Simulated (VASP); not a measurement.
# Y2H2C (P-3m1) in VASP: notebook

Y2H2C is run at these levels: r2SCAN; tasks: single point.

Program: VASP 6.6.1. These are calculated values, not measurements. Logs are shortened: lines on timing, memory, paths and dates and some standing lists are left out, and cuts for length are marked.

## Step 1: The cell of the first run

It takes space group P-3m1 (No. 164, trigonal). Conventional cell: a = 3.546 Å, b = 3.546 Å, c = 6.087 Å, α = 90.00°, β = 90.00°, γ = 120.00°. Within 3.0 Å of Y (site symmetry 3m) lie 4 H at 2.28 to 2.32 Å and 3 C at 2.47 Å. H (site symmetry 3m) has 4 Y at 2.28 to 2.32 Å and 3 H at 2.43 Å within 3.0 Å. Within 3.3 Å of C (site symmetry -3m) lie 6 Y at 2.47 Å and 6 H at 3.15 Å.

## Step 2: Single point, r2SCAN (strain -0.030 along x and y, +0.015 along z)

POSCAR reads:

```
Y2H2C
1.0
    3.5459309642      0.0000000000      0.0000000000
   -1.7729654821      3.0708662951      0.0000000000
    0.0000000000      0.0000000000      6.0872595000
Y H C
2 2 1
Direct
    0.3333333333      0.6666666667      0.2265000000
    0.6666666667      0.3333333333      0.7735000000
    0.3333333333      0.6666666667      0.6070000000
    0.6666666667      0.3333333333      0.3930000000
    0.0000000000      0.0000000000      0.0000000000
```

INCAR.step1 reads:

```
SYSTEM = Y2H2C
  PREC = Accurate
  ENCUT = 520
  ISMEAR = 0
  SIGMA = 0.15
  LREAL = .FALSE.
  LASPH = .TRUE.
  NELM = 80
  NBANDS = 22
  GGA = PE
  ALGO = Normal
  EDIFF = 1E-4
  LWAVE = .TRUE.
  LCHARG = .FALSE.
```

INCAR.step2 reads:

```
SYSTEM = Y2H2C
  PREC = Accurate
  ENCUT = 520
  EDIFF = 1E-6
  ISMEAR = 0
  SIGMA = 0.15
  LREAL = .FALSE.
  LASPH = .TRUE.
  NELM = 80
  ALGO = Normal
  ISIF = 2
  LWAVE = .FALSE.
  LCHARG = .FALSE.
  METAGGA = R2SCAN
  LMIXTAU = .TRUE.
  NBANDS = 22
  ISTART = 1
```

KPOINTS reads:

```
Automatic mesh
0
G
  18 18 8
  0 0 0
```

Potentials or basis: VASP PAW PBE potentials, release 64 (Y_sv, H, C).

The run is started by

```sh
cat potpaw_PBE.64/Y_sv/POTCAR potpaw_PBE.64/H/POTCAR potpaw_PBE.64/C/POTCAR > POTCAR
cp INCAR.step1 INCAR
mpirun -np 1 vasp_std > vasp.out
cp INCAR.step2 INCAR
mpirun -np 1 vasp_std > vasp.out
```

OUTCAR:

```text
SYSTEM = Y2H2C
   PREC = Accurate
   ENCUT = 520
   EDIFF = 1E-6
   ISMEAR = 0
   LREAL = .FALSE.
   LASPH = .TRUE.
   NELM = 80
   ISIF = 2
   METAGGA = R2SCAN
   ISTART = 1

 ion  position               nearest neighbor table
   1  0.333  0.667  0.227-   4 2.28   4 2.28   4 2.28   3 2.32   5 2.47   5 2.47   5 2.47   2 3.43
                             2 3.43   2 3.43   2 3.91   2 3.91   2 3.91
   2  0.667  0.333  0.773-   3 2.28   3 2.28   3 2.28   4 2.32   5 2.47   5 2.47   5 2.47   1 3.43
                             1 3.43   1 3.43   1 3.91   1 3.91   1 3.91
   3  0.333  0.667  0.607-   2 2.28   2 2.28   2 2.28   1 2.32
   4  0.667  0.333  0.393-   1 2.28   1 2.28   1 2.28   2 2.32
   5  0.000  0.000  0.000-   1 2.47   2 2.47   2 2.47   1 2.47   2 2.47   1 2.47

  LATTYP: Found a hexagonal cell.
 ALAT       =     3.5459309642
 C/A-ratio  =     1.7166886669

  Lattice vectors:

 A1 = (   3.5459309642,   0.0000000000,   0.0000000000)
 A2 = (  -1.7729654821,   3.0708662951,   0.0000000000)
 A3 = (   0.0000000000,   0.0000000000,   6.0872595000)

Analysis of symmetry for initial positions (statically):
=====================================================================
 Subroutine PRICEL returns:
 Original cell was already a primitive cell.

 Routine SETGRP: Setting up the symmetry group for a
 hexagonal supercell.

 Subroutine GETGRP returns: Found 12 space group operations
 (whereof 12 operations were pure point group operations)
 out of a pool of 24 trial point group operations.

The static configuration has the point symmetry D_3d.

Analysis of symmetry for dynamics (positions and initial velocities):
=====================================================================
 Subroutine PRICEL returns:
 Original cell was already a primitive cell.

 Routine SETGRP: Setting up the symmetry group for a
 hexagonal supercell.

 Subroutine GETGRP returns: Found 12 space group operations
 (whereof 12 operations were pure point group operations)
 out of a pool of 24 trial point group operations.

The dynamic configuration has the point symmetry D_3d.

 Subroutine INISYM returns: Found 12 space group operations
 (whereof 12 operations are pure point group operations),
 and found     1 'primitive' translations

----------------------------------------------------------------------------------------

                                     Primitive cell

  volume of cell :      66.2847

  direct lattice vectors                    reciprocal lattice vectors
     3.545930964  0.000000000  0.000000000     0.282013387  0.162820505  0.000000000
    -1.772965482  3.070866295  0.000000000     0.000000000  0.325641009  0.000000000
     0.000000000  0.000000000  6.087259500     0.000000000  0.000000000  0.164277537

  length of vectors
     3.545930964  3.545930964  6.087259500     0.325641009  0.325641009  0.164277537

  position of ions in fractional coordinates (direct lattice)
     0.333333333  0.666666667  0.226500000
     0.666666667  0.333333333  0.773500000
     0.333333333  0.666666667  0.607000000
     0.666666667  0.333333333  0.393000000
     0.000000000  0.000000000  0.000000000

  ion indices of the primitive-cell ions
   primitive index   ion index
                 1           1
                 2           2
                 3           3
                 4           4
                 5           5

----------------------------------------------------------------------------------------

 KPOINTS: Automatic mesh

Automatic generation of k-mesh.
 Grid dimensions read from file:
 generate k-points for:   18   18    8

 Generating k-lattice:

  Cartesian coordinates                     Fractional coordinates (reciprocal lattice)
     0.015667410  0.009045584  0.000000000     0.055555556  0.000000000  0.000000000
     0.000000000  0.018091167  0.000000000     0.000000000  0.055555556  0.000000000
     0.000000000  0.000000000  0.020534692     0.000000000  0.000000000  0.125000000

  Length of vectors
     0.018091167  0.018091167  0.020534692

  Shift w.r.t. Gamma in fractional coordinates (k-lattice)
     0.000000000  0.000000000  0.000000000

 Subroutine IBZKPT returns following result:
 ===========================================

 Found    266 irreducible k-points:

 Following reciprocal coordinates:
            Coordinates               Weight
  0.000000  0.000000  0.000000      1.000000
  0.055556  0.000000  0.000000      6.000000
  0.111111  0.000000  0.000000      6.000000
  0.166667  0.000000  0.000000      6.000000
  0.222222 -0.000000  0.000000      6.000000
  0.277778  0.000000  0.000000      6.000000
[... 16 lines left out ...]
  0.333333  0.111111  0.000000     12.000000
  0.388889  0.111111  0.000000     12.000000
 [... further k-points ...]
   k-points           NKPTS =    266   k-points in BZ     NKDIM =    266   number of bands    NBANDS=     22
   number of dos      NEDOS =    301   number of ions     NIONS =      5
   total plane-waves  NPLWV =  37632
   dimension x,y,z NGX =    28 NGY =   28 NGZ =   48
   dimension x,y,z NGXF=    56 NGYF=   56 NGZF=   96
   ions per type =               2   2   1
   NGX,Y,Z   is equivalent  to a cutoff of  13.13, 13.13, 13.11 a.u.
   NGXF,Y,Z  is equivalent  to a cutoff of  26.25, 26.25, 26.22 a.u.
 SYSTEM =  Y2H2C
   PREC   = accura    normal or accurate (medium, high low for compatibility)
   ISTART =      1    job   : 0-new  1-cont  2-samecut
   ICHARG =      0    charge: 1-file 2-atom 10-const
   ISPIN  =      1    spin polarized calculation?
   LNONCOLLINEAR =      F non collinear calculations
   LSORBIT =      F    spin-orbit coupling
   LASPH  =      T    aspherical Exc in radial PAW
   ENCUT  =  520.0 eV  38.22 Ry    6.18 a.u.   6.59  6.59 11.32*2*pi/ulx,y,z
   NELM   =     80;   NELMIN=  2; NELMDL=  0     # of ELM steps
   EDIFF  = 0.1E-05   stopping-criterion for ELM
   LREAL  =      F    real-space projection
[... 7 lines left out ...]
   TEBEG  =    0.0;   TEEND  =   0.0 temperature during run
   PSTRESS=    0.0 pullay stress
   NELECT =      28.0000    total number of electrons
   NUPDOWN=      -1.0000    fix difference up-down
   EMIN   =  10.00;   EMAX   =-10.00  energy-range for DOS
   EFERMI =   0.00;   METHOD = LEGACY
   ISMEAR =     0;   SIGMA  =   0.15  broadening in eV -4-tet -1-fermi 0-gaus
   EFERMI_NEDOS =   21; number of points for ismear=-14 and -15
   IALGO  =     38    algorithm
   IMIX   =      4    mixing-type and parameters
     AMIX     =   0.40;   BMIX     =  1.00
     AMIX_MAG =   1.60;   BMIX_MAG =  1.00
  volume/ion in A,a.u.               =      13.26        89.46
  Fermi-wavevector in a.u.,A,eV,Ry     =   1.228353  2.321251 20.529164  1.508851
  Thomas-Fermi vector in A             =   2.363282
   LORBIT       =      0    0 simple, 1 ext, 2 COOP (PROOUT), +10 PAW based schemes
   METAGGA = R2SCAN    functional components
   LHFCALC =     F    Hartree Fock is set to
   AEXX    =    0.0000 exact exchange contribution
   IVDW    =     0    specifies the selected vdW correction
   LEPSILON=     F    determine dielectric tensor
   LRPA    =     F    only Hartree local field effects (RPA)
 non-spin polarized calculation
 Gauss-broadening in eV      SIGMA  =   0.15
  energy-cutoff  :      520.00
  volume of cell :       66.28
 maximum number of plane-waves:      1823
 NGX is ok and might be reduce to    28
   NGX = 13   NGY = 13   NGZ = 23

 number of electron      27.9999999 magnetization

 Free energy of the ion-electron system (eV)
  ---------------------------------------------------
  ext. energy  EPLUGINS =         0.00000000
  ---------------------------------------------------
  free energy    TOTEN  =       -60.77233285 eV

  energy without entropy =      -60.76929852  energy(sigma->0) =      -60.77081569

 E-fermi :   3.3635     XC(G=0): -10.8903

 val. band max:        3.3429093421   @ k =   0.4444   0.0556   0.0000
 cond. band min:       3.4031828164   @ k =   0.4444  -0.0000   0.1250
 fundamental gap:      0.0602734744
 Fermi energy:         3.3634649157

 k-point     1 :       0.0000    0.0000    0.0000
  band No.  band energies     occupation
      1     -39.3983      2.00000
      2     -39.3215      2.00000
      3     -19.2121      2.00000
      4     -18.5403      2.00000
      5     -18.5403      2.00000
      6     -18.5071      2.00000
[... 14 lines left out ...]
     21       8.3865      0.00000
     22      10.0017      0.00000

 k-point     2 :       0.0556    0.0000    0.0000
  band No.  band energies     occupation
      1     -39.3960      2.00000
      2     -39.3202      2.00000
      3     -19.2044      2.00000
      4     -18.5631      2.00000
      5     -18.5466      2.00000
      6     -18.5053      2.00000
[... 14 lines left out ...]
     21       8.5837      0.00000
     22      10.2744      0.00000

 k-point     3 :       0.1111    0.0000    0.0000
  band No.  band energies     occupation
      1     -39.3893      2.00000
      2     -39.3166      2.00000
      3     -19.1823      2.00000
      4     -18.6224      2.00000
      5     -18.5640      2.00000
      6     -18.5477      2.00000
[... 14 lines left out ...]
     21       8.9663      0.00000
     22      10.5218      0.00000

 k-point     4 :       0.1667    0.0000    0.0000
  band No.  band energies     occupation
      1     -39.3790      2.00000
      2     -39.3113      2.00000
      3     -19.1481      2.00000
      4     -18.7098      2.00000
      5     -18.6245      2.00000
      6     -18.5891      2.00000
[... 14 lines left out ...]
     21       9.4726      0.00000
     22      10.4299      0.00000

 k-point     5 :       0.2222   -0.0000    0.0000
  band No.  band energies     occupation
      1     -39.3660      2.00000
      2     -39.3050      2.00000
      3     -19.1068      2.00000
      4     -18.8138      2.00000
      5     -18.7136      2.00000
      6     -18.6182      2.00000
[... 417 lines left out ...]
 k-point    22 :       0.2778    0.1111    0.0000
  band No.  band energies     occupation
      1     -39.3337      2.00000
      2     -39.2922      2.00000
      3     -19.0724      2.00000
      4     -18.9677      2.00000
      5     -18.8674      2.00000
      6     -18.6974      2.00000
[... 14 lines left out ...]
     21      10.0081      0.00000
     22      10.8301      0.00000

 k-point    23 :       0.3333    0.1111    0.0000
  band No.  band energies     occupation
      1     -39.3218      2.00000
      2     -39.2892      2.00000
      3     -19.1254      2.00000
      4     -19.0024      2.00000
      5     -18.8541      2.00000
      6     -18.7316      2.00000
[... 14 lines left out ...]
     21       9.9049      0.00000
     22      10.6436      0.00000

 k-point    24 :       0.3889    0.1111    0.0000
  band No.  band energies     occupation
      1     -39.3132      2.00000
      2     -39.2881      2.00000
      3     -19.1683      2.00000
      4     -19.0289      2.00000
      5     -18.8253      2.00000
      6     -18.7547      2.00000
[... 14 lines left out ...]
     21      10.1051      0.00000
     22      10.4628      0.00000

 [... further k-points ...]
[... 5 lines left out ...]
  --------------------------------------------------------------------------------------
  -------------------------------------------------------------------------------------
  Total        3.5875926      3.5875926      0.0379582      0.0000000      0.0000000      0.0000000
  in kB       86.7162923     86.7162923      0.9174950      0.0000000      0.0000000      0.0000000
  external PRESSURE =      58.1166932 kB  Pullay stress =       0.0000000 kB

 VOLUME and BASIS-vectors are now :
 -----------------------------------------------------------------------------
  energy-cutoff  :      520.00
  volume of cell :       66.28
      direct lattice vectors                 reciprocal lattice vectors
     3.545930964  0.000000000  0.000000000     0.282013387  0.162820505  0.000000000
    -1.772965482  3.070866295  0.000000000     0.000000000  0.325641009  0.000000000
     0.000000000  0.000000000  6.087259500     0.000000000  0.000000000  0.164277537

 POSITION                                       TOTAL-FORCE (eV/Angst)
 -----------------------------------------------------------------------------------
     -0.00000      2.04724      1.37876        -0.000000     -0.000000     -0.240372
      1.77297      1.02362      4.70850         0.000000      0.000000      0.240372
     -0.00000      2.04724      3.69497        -0.000000     -0.000000     -0.002292
      1.77297      1.02362      2.39229        -0.000000      0.000000      0.002292
      0.00000      0.00000      0.00000        -0.000000      0.000000      0.000000
 -----------------------------------------------------------------------------------
    total drift:                                0.000000     -0.000000      0.000000

  FREE ENERGIE OF THE ION-ELECTRON SYSTEM (eV)
  ---------------------------------------------------
  free  energy   TOTEN  =       -60.7723328478 eV

  energy  without entropy=      -60.7692985243  energy(sigma->0) =      -60.77081569
```

Wall time 12 min (1 thread of Intel Xeon 6975P-C (Granite Rapids), shared host); peak memory 0.51 GiB.

What came out:

```yaml
Free_energy: -60.7723 eV
Pressure: 5.8 GPa
Largest_force: 0.240 eV/Å
Band_gap_on_the_k_mesh: zero (bands 14 and 15 overlap by 0.65 eV)
```

Forces in eV/Å, atoms in the order of the input:
```
Y    0.000  0.000 -0.240
Y    0.000  0.000  0.240
H    0.000  0.000 -0.002
H    0.000  0.000  0.002
C    0.000  0.000  0.000
```

Stress tensor (GPa, compression positive):
```
8.67 0.00 0.00
0.00 8.67 0.00
0.00 0.00 0.09
```

Levels at points of the mesh, in eV from the Fermi level:
```tsv
k point	band 12	band 13	band 14	band 15	band 16	band 17
(0.00, 0.00, 0.00)	-0.55	-0.55	0.56	2.47	3.30	3.30
(0.50, 0.00, 0.00)	-1.68	-0.84	-0.59	-0.09	4.75	5.11
(0.00, 0.00, 0.50)	-1.60	-0.63	-0.63	2.98	2.98	4.76
(0.50, 0.00, 0.50)	-2.55	-0.86	-0.44	0.84	2.94	4.09
```

Caveat: the cell differs from its parent crystal (strain -0.030 along x and y, +0.015 along z); the stress differs along the axes, from 0 to 9 GPa; the PAW data sets were made with another functional, which shifts forces and pressure a little.

[end of part 1 of 2]

The gap in the log of VASP goes by the Fermi energy; the results here count the filled bands.